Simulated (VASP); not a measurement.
# RbSrCO3F: molecular dynamics

What do the atoms of RbSrCO3F do when heated? The start is a cell from a database of measured crystal structures.

Method: LDA; plane waves and PAW (Sr_sv, Rb_pv, F, O, C), in VASP 6.6.1.

This is a report of a sequence of runs, with most program output left out.

## Step 1: Starting point

Symmetry: P-6m2, No. 187, hexagonal system. Conventional cell: a = 5.300 Å, b = 5.300 Å, c = 4.790 Å, α = 90.00°, β = 90.00°, γ = 120.00°. Nearest to Sr lie 2 F at 2.40 Å and 6 O at 2.66 Å. Nearest to Rb lie 6 O at 2.97 Å and 3 F at 3.06 Å. Nearest to F lie 2 Sr at 2.40 Å and 3 Rb at 3.06 Å. Nearest to O lie 1 C at 1.30 Å and 2 Sr at 2.66 Å and 2 Rb at 2.97 Å. C has 3 O at 1.30 Å nearest. Farther neighbours and most contacts between anions are not listed.

## Step 2: Relax the host

First cell and atoms are relaxed at a raised cutoff, so that later runs start from this functional's own cell.

INCAR reads:

```
SYSTEM = RbSrCO3F
PREC = Accurate
ENCUT = 520
EDIFF = 1E-06
NELM = 120
ISMEAR = 0
SIGMA = 0.1
LREAL = .FALSE.
ALGO = Normal
GGA = CA
NBANDS = 30
LORBIT = 11
LWAVE = .FALSE.
LCHARG = .FALSE.
KPAR = 4
IBRION = 2
NSW = 40
ISIF = 3
EDIFFG = -0.02
POTIM = 0.4
```

POSCAR reads:

```
RbSrCO3F
1.0
    5.3000000000      0.0000000000      0.0000000000
   -2.6500000000      4.5899346401      0.0000000000
    0.0000000000      0.0000000000      4.7900000000
Sr Rb F O C
1 1 1 3 1
Direct
    0.3333333333      0.6666666667      0.5000000000
    0.0000000000      0.0000000000      0.0000000000
    0.3333333333      0.6666666667      0.0000000000
    0.3843333334      0.1921666667      0.5000000000
    0.8078333333      0.1921666667      0.5000000000
    0.8078333333      0.6156666666      0.5000000000
    0.6666666667      0.3333333333      0.5000000000
```

KPOINTS reads:

```
Automatic mesh
0
Gamma
4 4 4
0 0 0
```

Potentials, in the order of the species: Sr_sv, Rb_pv, F, O and C (LDA family, release 64).

Run with:

```console
$ mpirun -np 4 vasp_std
```

The job ended after 91 s (4 MPI ranks of AMD EPYC 7R43, shared host; peak memory 0.81 GiB).

The gap is read on the k-mesh alone, so it is an upper bound where the band edges lie off the mesh. The run keeps the 12 symmetry operations of its start, so it cannot find a distortion of lower symmetry.

The steps of the relaxation:

```
step  energy less that of the first step (eV)  largest force (eV/Å)  pressure (GPa)  volume (Å³)
   1                                   0.0000                0.2385           -3.39       116.52
   2                                  -0.0096                1.6034            1.53       111.84
   3                                  -0.0304                0.7371           -0.79       113.92
   4                                  -0.0663                0.2048           -0.14       110.65
   5                                  -0.0682                0.0508            0.09       109.71
   6                                  -0.0685                0.0318           -0.13       109.88
   7                                  -0.0685                0.0407           -0.16       109.90
   8                                  -0.0687                0.0206           -0.14       109.92
   9                                  -0.0689                0.0159           -0.11       109.96
```

```
conventional cell, symmetrised  before  after  change
                         a (Å)   5.300  5.198  -1.9 %
                         b (Å)   5.300  5.198  -1.9 %
                         c (Å)   4.790  4.700  -1.9 %
              volume (Å³/atom)   16.65  15.71  -5.6 %
```

The atoms that moved most (Å, as changes of fractional coordinates times the final cell):

```
atom      dx      dy     dz  length
  O5   0.016  -0.009  0.000   0.018
  O4  -0.016  -0.009  0.000   0.018
  O6   0.000   0.018  0.000   0.018
```

Final coordinates:

```
Sr Rb F O C
1.0
     5.19792    0.00000    0.00000
    -2.59896    4.50153    0.00000
     0.00000    0.00000    4.69950
Sr Rb F O C
1 1 1 3 1
Direct
  0.33333 0.66667 0.50000
  0.00000 0.00000 0.00000
  0.33333 0.66667 0.00000
  0.38027 0.19013 0.50000
  0.80987 0.19013 0.50000
  0.80987 0.61973 0.50000
  0.66667 0.33333 0.50000
```

A gap read on the k-mesh alone can miss the band edges.

Numbers from this step:

| Quantity | Value |
| --- | --- |
| electronic cycles | 68 |
| electrons | 46 |
| free energy (TOTEN) | -49.79 eV |
| Fermi energy | -0.2968 eV |
| metallic | no |
| gap on the k-mesh | 4.039 eV |
| least direct gap on the k-mesh | 4.042 eV |

The run ended after 9 ionic steps, 0.069 eV below its first step, once forces and stress met EDIFFG = -0.02.

## Step 3: Relax the host again, on a new basis

The volume changed by more than 5 %, so the plane waves of the start no longer fit; a second relaxation removes that error.

Changes to INCAR since step 2:

```diff
@@ -16,3 +16,3 @@
 IBRION = 2
-NSW = 40
+NSW = 30
 ISIF = 3
```

POSCAR reads:

```
RbSrCO3F
1.0
    5.1979230171      0.0000000000      0.0000000000
   -2.5989615085      4.5015333797      0.0000000000
    0.0000000000      0.0000000000      4.6995014286
Sr Rb F O C
1 1 1 3 1
Direct
    0.3333333333      0.6666666667      0.5000000000
    0.0000000000      0.0000000000      0.0000000000
    0.3333333333      0.6666666667      0.0000000000
    0.3802669208      0.1901334604      0.5000000000
    0.8098665396      0.1901334604      0.5000000000
    0.8098665396      0.6197330792      0.5000000000
    0.6666666667      0.3333333333      0.5000000000
```

KPOINTS is that of step 2.

Run with:

```console
$ mpirun -np 4 vasp_std
```

Elapsed: 18 s, on 4 MPI ranks; peak memory 0.76 GiB.

Little changed from the start: no atom moved by 0.005 Å and no cell edge by 0.1 %.

This step gave:

```
electronic cycles              : 15
free energy (TOTEN)            : -49.78 eV
Fermi energy                   : -0.2964 eV
gap on the k-mesh              : 4.038 eV
least direct gap on the k-mesh : 4.041 eV
```

The start already met the threshold, so nothing moved.

## Step 4: Molecular dynamics

System of this step: RbSrCO3F. It takes space group P-6m2 (No. 187, hexagonal). The conventional cell has a = 5.198 Å, b = 5.198 Å, c = 4.700 Å, α = 90.00°, β = 90.00°, γ = 120.00°. Nearest to Sr lie 2 F at 2.35 Å and 6 O at 2.61 Å. Nearest to Rb lie 6 O at 2.91 Å and 3 F at 3.00 Å. F has 2 Sr at 2.35 Å and 3 Rb at 3.00 Å nearest. O has 1 C at 1.29 Å and 2 Sr at 2.61 Å and 2 Rb at 2.91 Å nearest. Nearest to O lie 1 C at 1.29 Å and 2 Sr at 2.61 Å and 2 Rb at 2.91 Å. Nearest to C lie 3 O at 1.29 Å. Farther neighbours and most contacts between anions are not listed.

Few k-points, a looser threshold and, at fixed cell, a modest cutoff make many steps affordable, at some cost in the accuracy of forces and more in that of pressure. The electronic smearing is set to the highest ionic temperature of the stage, and to no less than 300 K.

INCAR reads:

```
SYSTEM = RbSrCO3F
PREC = Normal
ENCUT = 340
EDIFF = 1E-04
NELM = 120
ISMEAR = -1
SIGMA = 0.0603
LREAL = Auto
ALGO = VeryFast
GGA = CA
LWAVE = .FALSE.
LCHARG = .FALSE.
NCORE = 4
IBRION = 0
NSW = 350
POTIM = 1
TEBEG = 700
TEEND = 700
ISYM = 0
ISIF = 2
NELMIN = 4
MAXMIX = 40
NBLOCK = 1
RANDOM_SEED = 407437 0 0
NWRITE = 1
MDALGO = 2
SMASS = 1
```

POSCAR reads:

```
RbSrCO3F
1.0
   -7.7968845256      4.5015333797      4.6995014286
    7.7968845256     -4.5015333797      4.6995014286
    2.5989615086      4.5015333797     -4.6995014286
Sr Rb F O C
4 4 4 12 4
Direct
    0.5833333334      0.4166666667      0.5000000000
    0.0833333334      0.9166666667      0.5000000000
    0.0833333334      0.4166666667      0.0000000000
    0.5833333334      0.9166666666      0.0000000000
    0.0000000000      0.0000000000      0.0000000000
    0.5000000000      0.5000000000      0.0000000000
    0.5000000000      0.0000000000      0.5000000000
    0.0000000000      0.5000000000      0.5000000000
    0.3333333334      0.1666666667      0.5000000000
    0.8333333334      0.6666666667      0.5000000000
    0.8333333334      0.1666666667      0.0000000000
    0.3333333334      0.6666666667      0.0000000000
    0.3450667302      0.4401334604      0.2852001906
    0.8450667302      0.9401334604      0.2852001906
    0.8450667302      0.4401334604      0.7852001906
    0.3450667302      0.9401334604      0.7852001906
    0.3450667302      0.6549332698      0.5000000000
    0.8450667302      0.1549332698      0.5000000000
    0.8450667302      0.6549332698      0.0000000000
    0.3450667302      0.1549332698      0.0000000000
    0.5598665396      0.6549332698      0.7147998094
    0.0598665396      0.1549332698      0.7147998094
    0.0598665396      0.6549332698      0.2147998094
    0.5598665396      0.1549332698      0.2147998094
    0.4166666667      0.5833333334      0.5000000000
    0.9166666667      0.0833333334      0.5000000000
    0.9166666667      0.5833333334      0.0000000000
    0.4166666667      0.0833333334      0.0000000000
```

KPOINTS reads:

```
Automatic mesh
0
Gamma
1 1 1
0 0 0
```

Run with:

```console
$ mpirun -np 4 vasp_gam
```

The job ended after 14 min (4 MPI ranks; peak memory 0.57 GiB).

The trajectory, sampled:

```
time (fs)  T (K)  potential (meV/atom)  conserved (meV/atom)
      1.0    700                   0.0                  0.00
     24.0    455                  33.3                  0.03
     48.0    410                  50.8                 -0.04
     71.0    508                  62.4                 -0.08
     94.0    760                  76.2                 -0.24
    117.0    974                 110.0                 -0.49
    141.0   1118                 146.8                 -0.81
    164.0   1032                 189.8                 -0.82
    187.0   1167                 181.9                 -0.91
    210.0    966                 178.6                 -0.96
    234.0   1025                 113.4                 -1.13
    257.0    672                  90.6                 -1.19
    280.0    425                  80.2                 -1.27
    303.0    434                  55.6                 -1.34
    327.0    414                  43.5                 -1.42
    350.0    477                  32.8                 -1.47
```

Mean square displacement at the end: Sr 0.010 Å², Rb 0.022 Å², F 0.13 Å², O 0.044 Å², C 0.027 Å².

Positions (Å) and forces (eV/Å) at 350.0 fs:

```xyz
28
Lattice="-7.797 4.502 4.700 7.797 -4.502 4.700 2.599 4.502 -4.700" Properties=species:S:1:pos:R:3:forces:R:3 pbc="T T T"
Sr    0.071    3.051    2.328   -0.520   -0.645    0.368
Sr    7.831   -1.596    2.327   -0.039    0.424    0.592
Sr    2.641   -1.441    2.355   -0.482    0.025    0.688
Sr    2.683   -1.460    6.958   -0.434   -0.374    0.281
Rb    2.509    4.370    4.758    0.364    0.073   -0.038
Rb   -0.093    0.066    4.770    0.176   -0.481   -0.375
Rb   -2.590    4.652    0.004   -0.037   -0.246   -0.096
Rb   -2.604    4.370    4.672   -0.009   -0.146    0.061
F    -0.022    3.006    0.031   -0.019    0.069   -0.383
F    -0.041    2.630    4.740   -0.079    0.574   -0.353
F    -2.682    7.348    0.105    0.177    0.140   -1.056
F     2.464   -0.926    4.694    0.172   -0.196    0.092
O     1.488    0.863    2.398   -0.292    0.031   -0.027
O     1.544    0.809    7.349   -1.154   -0.210   -0.046
O    -1.177    5.376    2.472   -1.296   -1.899   -0.336
O     6.766    0.914    1.904   -0.633   -0.172    0.098
O     3.686    0.896    2.159    0.642    0.802    0.092
O    -4.045    5.299    2.477    0.733   -0.690    0.069
O     1.064    5.342    2.449    0.304   -0.349   -0.270
O     1.134    5.304   -2.431    0.301    1.064    0.111
O     2.489    2.857    2.349    1.387   -1.377    0.000
O     2.692    2.710   -2.418   -0.959    0.012    0.157
O     5.104   -1.749    2.567    0.999    0.103   -0.452
O    -2.556    2.806    2.200    0.825    1.200    0.243
C     2.581    1.537    2.313   -1.006    0.644   -0.214
C    -5.159    5.928    2.473    0.994    1.342   -0.167
C    -0.064    5.950    2.467    0.697    2.643    0.923
C    -2.515    1.546    2.116   -0.808   -2.375    0.030
```

Numbers from this step:

```yaml
electronic_cycles: 1517
electrons: 184
mean_temperature_over_the_second_half: 704.3 K
mean_potential_energy_over_the_second_half: -7.036 eV/atom
drift_of_conserved_energy: -3.134 meV/atom/ps
```

Second half of the stage. Table of pair distribution g(r) by r; read off at these points:

```
r (Å)    O-O   O-Sr   O-Rb  Sr-Sr  Sr-Rb  Rb-Rb
 0.04      0      0      0      0      0      0
 0.30      0      0      0      0      0      0
 0.64      0      0      0      0      0      0
 0.90      0      0      0      0      0      0
 1.24      0      0      0      0      0      0
 1.50      0      0      0      0      0      0
 1.84      0      0      0      0      0      0
 2.10  0.551      0      0      0      0      0
 2.27   6.66  0.471      0      0      0      0
 2.44      0   3.38  0.122      0      0      0
 2.70    0.4   4.80   3.30      0      0      0
 2.96   1.24  0.862   2.86      0      0      0
 3.30  0.491      0   0.58      0  0.469      0
 3.56  0.141      0  0.461      0   3.23      0
 3.90   0.16   0.16  0.575      0   6.28      0
 4.16  0.234   1.08   1.04      0   1.60      0
 4.41   1.64  0.886   2.42  0.449  0.412  0.898
 4.50   1.56  0.804   2.94  0.648  0.252   1.94
 4.76  0.981  0.945   1.69   2.51  0.032   2.83
 5.10   1.98   1.15  0.299   5.16      0   1.57
 5.19   2.10  0.958  0.235   4.34      0   2.82
 5.36   1.57   1.57  0.263   3.25      0   1.37
 5.70  0.803  0.628   1.02      0   0.18  0.808
 5.96  0.443  0.411   1.57      0  0.103  0.123
```

Beyond half the shortest lattice vector, 3.5 Å, g(r) counts periodic images.

From every step, with the plain mean of all displacements taken off; figures from the saved frames alone differ a little. Table of mean square displacement by time:

```
time (fs)  Sr (Å²)  Rb (Å²)   F (Å²)  O (Å²)   C (Å²)
       10  0.00187  0.00327  0.00697  0.0085  0.00283
       20  0.00603   0.0124   0.0199  0.0252  0.00383
       30   0.0103    0.027   0.0293  0.0436    0.016
       40   0.0135   0.0454   0.0427  0.0593   0.0119
       50   0.0157   0.0674   0.0704  0.0643   0.0159
       60   0.0166     0.09    0.106  0.0644   0.0104
       70   0.0159    0.114    0.140  0.0614   0.0149
       80   0.0144    0.138    0.169  0.0670   0.0176
       90   0.0138    0.162    0.192  0.0751   0.0310
      100   0.0155    0.186    0.213  0.0937   0.0292
      110   0.0206    0.207    0.246   0.122   0.0454
      120   0.0271    0.227    0.295   0.150   0.0575
      130   0.0329    0.240    0.353   0.188    0.105
      140   0.0365    0.252    0.400   0.248   0.0747
      150   0.0405    0.263    0.422   0.307   0.0641
      160   0.0463    0.273    0.411   0.342   0.0742
      170   0.0533    0.282    0.378   0.364   0.0886
      180   0.0619    0.288    0.329   0.368   0.0787
      190   0.0690    0.289    0.294   0.350   0.0532
      200   0.0739    0.287    0.292   0.317   0.0603
      210   0.0751    0.278    0.301   0.262   0.0835
      220   0.0737    0.264    0.291   0.211   0.0858
      230   0.0710    0.246    0.262   0.177   0.0789
      240   0.0689    0.228    0.239   0.145   0.0748
      250   0.0671    0.208    0.238   0.122   0.0904
      260   0.0638    0.185    0.255   0.110   0.0805
      270   0.0585    0.160    0.279   0.108   0.0645
      280   0.0512    0.133    0.295  0.0988   0.0642
      290   0.0435    0.107    0.294  0.0904    0.063
      300   0.0359   0.0820    0.278  0.0830    0.064
      310   0.0288   0.0605    0.256  0.0783   0.0472
      320   0.0225   0.0437    0.234  0.0714   0.0444
      330   0.0175   0.0318    0.207  0.0606   0.0425
      340   0.0136   0.0245    0.171  0.0519   0.0325
```

## Step 5: Outcome

```
stage 1 (nose, 700 to 700 K) : mean temperature over the second half 704 K
```

**Reading.** Over the second half of the last stage the temperature averages 704 K, against a target of 700 K at its end. The stage lasts 349 fs, and over its second half the mean square displacements average 0.052 Å² for Sr, 0.17 Å² for Rb, 0.26 Å² for F, 0.16 Å² for O and 0.064 Å² for C. The run is short and the cell small, so averages carry sampling noise and a crystal can overheat past its melting point. The potential energy still drifts in the second half, so the structure has not settled and the averages are not those of equilibrium. Pair distances beyond half the cell's width count periodic images.

[Lines on the potential files, build, host, timing and source positions are cut from VASP's logs without a mark.]

[Logs are printed without paths, hosts, clocks, repeated set-up lines and the standing remarks that a program may print on its own settings, such as how far it seeks lower states.]

[Hosts, paths, dates, database ids (printed as entryN), source tags and the programs' standing remarks are cut or masked in the printed files.]

[Runs that stopped without an error message from VASP are left out.]
